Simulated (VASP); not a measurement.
# Y3Mg (Fm-3m) in VASP: single point with r2SCAN

Aim: the single point of Y3Mg with r2SCAN.

All numbers are computed with VASP 6.6.1; they aren't measurements. Logs are shortened: lines on timing, memory, paths and dates and some standing lists are left out, and cuts for length are marked.

## Step 1: The cell of the first run

Symmetry: Fm-3m, No. 225, cubic system. The conventional cell has a = 7.837 Å, b = 7.837 Å, c = 7.837 Å, α = 90.00°, β = 90.00°, γ = 90.00°. Within 4.5 Å of Y (site symmetry m-3m) lie 8 Y at 3.39 Å and 6 Mg at 3.92 Å. Y (site symmetry -43m) has 10 Y at 3.39 to 3.92 Å and 4 Mg at 3.39 Å within 4.5 Å. Mg (site symmetry m-3m) has 14 Y at 3.39 to 3.92 Å within 4.5 Å.

## Step 2: Single point, r2SCAN

The input, POSCAR:

```
Y3Mg
1.0
    5.5416650000      0.0000000000      0.0000000000
    2.7708325000      4.7992226693      0.0000000000
    2.7708325000      1.5997408898      4.5247505251
Y Mg
3 1
Direct
    0.5000000000      0.5000000000      0.5000000000
    0.2500000000      0.2500000000      0.2500000000
    0.7500000000      0.7500000000      0.7500000000
    0.0000000000      0.0000000000      0.0000000000
```

The input, INCAR.step1:

```
  ALGO = Normal
  EDIFF = 1E-5
  ENCUT = 660
  GGA = PE
  GGA_COMPAT = F
  ISMEAR = -1
  LASPH = T
  LCHARG = F
  LREAL = F
  LWAVE = T
  NBANDS = 26
  NELM = 120
  PREC = Accurate
  SIGMA = 0.15
```

The input, INCAR.step2:

```
  ALGO = Normal
  EDIFF = 1E-6
  ENCUT = 660
  GGA_COMPAT = F
  ISIF = 2
  ISMEAR = -1
  ISTART = 1
  LASPH = T
  LCHARG = F
  LMIXTAU = T
  LREAL = F
  LWAVE = F
  METAGGA = R2SCAN
  NBANDS = 26
  NELM = 120
  PREC = Accurate
  SIGMA = 0.15
```

The input, KPOINTS:

```
k-points
0
Gamma
  4 4 4
```

Potentials or basis: VASP PAW PBE potentials, release 64 (Y_sv, Mg).

On the command line:

```bash
$ cat potpaw_PBE.64/Y_sv/POTCAR potpaw_PBE.64/Mg/POTCAR > POTCAR
$ cp INCAR.step1 INCAR
$ mpirun -np 1 vasp_std > vasp.out
$ cp INCAR.step2 INCAR
$ mpirun -np 1 vasp_std > vasp.out
```

OUTCAR:

```text
EDIFF = 1E-6
   ENCUT = 660
   ISIF = 2
   ISMEAR = -1
   ISTART = 1
   LASPH = T
   LREAL = F
   METAGGA = R2SCAN
   NELM = 120
   PREC = Accurate

 ion  position               nearest neighbor table
   1  0.500  0.500  0.500-   2 3.39   3 3.39   2 3.39   3 3.39   2 3.39   3 3.39   3 3.39   2 3.39
                             4 3.92   4 3.92   4 3.92   4 3.92   4 3.92   4 3.92
   2  0.250  0.250  0.250-   4 3.39   1 3.39   4 3.39   1 3.39   1 3.39   4 3.39   1 3.39   4 3.39
                             3 3.92   3 3.92   3 3.92   3 3.92   3 3.92   3 3.92
   3  0.750  0.750  0.750-   1 3.39   4 3.39   1 3.39   4 3.39   1 3.39   4 3.39   4 3.39   1 3.39
                             2 3.92   2 3.92   2 3.92   2 3.92   2 3.92   2 3.92
   4  0.000  0.000  0.000-   3 3.39   2 3.39   3 3.39   2 3.39   2 3.39   3 3.39   2 3.39   3 3.39
                             1 3.92   1 3.92   1 3.92   1 3.92   1 3.92   1 3.92

  LATTYP: Found a face centered cubic cell.
 ALAT       =     7.8370978012

  Lattice vectors:

 A1 = (   5.5416650000,   0.0000000000,   0.0000000000)
 A2 = (   2.7708325000,   4.7992226693,   0.0000000000)
 A3 = (   2.7708325000,   1.5997408898,   4.5247505251)

Analysis of symmetry for initial positions (statically):
=====================================================================
 Subroutine PRICEL returns:
 Original cell was already a primitive cell.

 Routine SETGRP: Setting up the symmetry group for a
 face centered cubic supercell.

 Subroutine GETGRP returns: Found 48 space group operations
 (whereof 48 operations were pure point group operations)
 out of a pool of 48 trial point group operations.

The static configuration has the point symmetry O_h .

Analysis of symmetry for dynamics (positions and initial velocities):
=====================================================================
 Subroutine PRICEL returns:
 Original cell was already a primitive cell.

 Routine SETGRP: Setting up the symmetry group for a
 face centered cubic supercell.

 Subroutine GETGRP returns: Found 48 space group operations
 (whereof 48 operations were pure point group operations)
 out of a pool of 48 trial point group operations.

The dynamic configuration has the point symmetry O_h .

 Subroutine INISYM returns: Found 48 space group operations
 (whereof 48 operations are pure point group operations),
 and found     1 'primitive' translations

----------------------------------------------------------------------------------------

[... 79 lines left out ...]
   EDIFF  = 0.1E-05   stopping-criterion for ELM
   LREAL  =      F    real-space projection
   EDIFFG = 0.1E-04   stopping-criterion for IOM
   NSW    =      0    number of steps for IOM
   IBRION =     -1    ionic relax: 0-MD 1-quasi-New 2-CG
   NFREE  =      0    steps in history (QN), initial steepest desc. (CG)
   ISIF   =      2    stress and relaxation
   ISYM   =      2    0-nonsym 1-usesym 2-fastsym
   POTIM  = 0.5000    time-step for ionic-motion
   TEBEG  =    0.0;   TEEND  =   0.0 temperature during run
   PSTRESS=    0.0 pullay stress
   NELECT =      35.0000    total number of electrons
   NUPDOWN=      -1.0000    fix difference up-down
   EMIN   =  10.00;   EMAX   =-10.00  energy-range for DOS
   EFERMI =   0.00;   METHOD = LEGACY
   ISMEAR =    -1;   SIGMA  =   0.15  broadening in eV -4-tet -1-fermi 0-gaus
   EFERMI_NEDOS =   21; number of points for ismear=-14 and -15
   IALGO  =     38    algorithm
   IMIX   =      4    mixing-type and parameters
     AMIX     =   0.40;   BMIX     =  1.00
     AMIX_MAG =   1.60;   BMIX_MAG =  1.00
  volume/ion in A,a.u.               =      30.08       203.02
  Fermi-wavevector in a.u.,A,eV,Ry     =   1.084665  2.049719 16.007226  1.176498
  Thomas-Fermi vector in A             =   2.220760
   LORBIT       =      0    0 simple, 1 ext, 2 COOP (PROOUT), +10 PAW based schemes
   METAGGA = R2SCAN    functional components
   LHFCALC =     F    Hartree Fock is set to
   AEXX    =    0.0000 exact exchange contribution
   IVDW    =     0    specifies the selected vdW correction
   LEPSILON=     F    determine dielectric tensor
   LRPA    =     F    only Hartree local field effects (RPA)
 non-spin polarized calculation
  energy-cutoff  :      660.00
  volume of cell :      120.34
 maximum number of plane-waves:      4656
 NGX is ok and might be reduce to    48
   NGX = 23   NGY = 23   NGZ = 23

 number of electron      35.0000002 magnetization

 Free energy of the ion-electron system (eV)
  ---------------------------------------------------
  ext. energy  EPLUGINS =         0.00000000
  ---------------------------------------------------
  free energy    TOTEN  =       -64.96859371 eV

  energy without entropy =      -64.59434017  energy(sigma->0) =      -64.78146694

 E-fermi :   3.0703     XC(G=0):  -9.9077

 val. band max:        3.0696959801   @ k =   0.2500   0.0000   0.0000
 cond. band min:       3.1517614908   @ k =   0.5000   0.0000   0.0000
 fundamental gap:      0.0820655107
 Fermi energy:         3.0702823922

 k-point     1 :       0.0000    0.0000    0.0000
  band No.  band energies     occupation
      1     -41.3996      2.00000
      2     -41.2849      2.00000
      3     -41.2660      2.00000
      4     -20.8456      2.00000
      5     -20.8456      2.00000
      6     -20.8456      2.00000
[... 221 lines left out ...]
     25       6.2599      0.00000
     26       6.3923      0.00000

------------------------ aborting loop because EDIFF is reached ----------------------------------------

  FORCE on cell =-STRESS in cart. coord.  units (eV):
  Direction    XX          YY          ZZ          XY          YZ          ZX
  --------------------------------------------------------------------------------------
  -------------------------------------------------------------------------------------
  Total        0.3636204      0.3636204      0.3636204     -0.0000000      0.0000000     -0.0000000
  in kB        4.8411999      4.8411999      4.8411999     -0.0000000      0.0000000     -0.0000000
  external PRESSURE =       4.8411999 kB  Pullay stress =       0.0000000 kB

 VOLUME and BASIS-vectors are now :
 -----------------------------------------------------------------------------
  energy-cutoff  :      660.00
  volume of cell :      120.34
      direct lattice vectors                 reciprocal lattice vectors
     5.541665000  0.000000000  0.000000000     0.180451182 -0.104183539 -0.073668887
     2.770832500  4.799222669  0.000000000     0.000000000  0.208367077 -0.073668887
     2.770832500  1.599740890  4.524750525     0.000000000  0.000000000  0.221006660

 POSITION                                       TOTAL-FORCE (eV/Angst)
 -----------------------------------------------------------------------------------
      5.54167      3.19948      2.26238        -0.000000     -0.000000     -0.000000
      2.77083      1.59974      1.13119        -0.000000     -0.000000     -0.000000
      8.31250      4.79922      3.39356         0.000000      0.000000      0.000000
      0.00000      0.00000      0.00000        -0.000000     -0.000000     -0.000000
 -----------------------------------------------------------------------------------
    total drift:                               -0.000000     -0.000000     -0.000000

  FREE ENERGIE OF THE ION-ELECTRON SYSTEM (eV)
  ---------------------------------------------------
  free  energy   TOTEN  =       -64.9685937149 eV

  energy  without entropy=      -64.5943401662  energy(sigma->0) =      -64.78146694
```

Run time: 5.1 min. Hardware: 1 thread of Intel Xeon 8481C, shared host; peak memory 0.38 GiB.

What came out:

```
Free energy            : -64.9686 eV
Pressure               : 0.5 GPa
Band gap on the k mesh : zero (an odd number of electrons rules out a gap without spin polarisation)
```

Caveat: the PAW data sets were made with another functional, which shifts forces and pressure a little.

The gap in the log of VASP goes by the Fermi energy; the results here count the filled bands.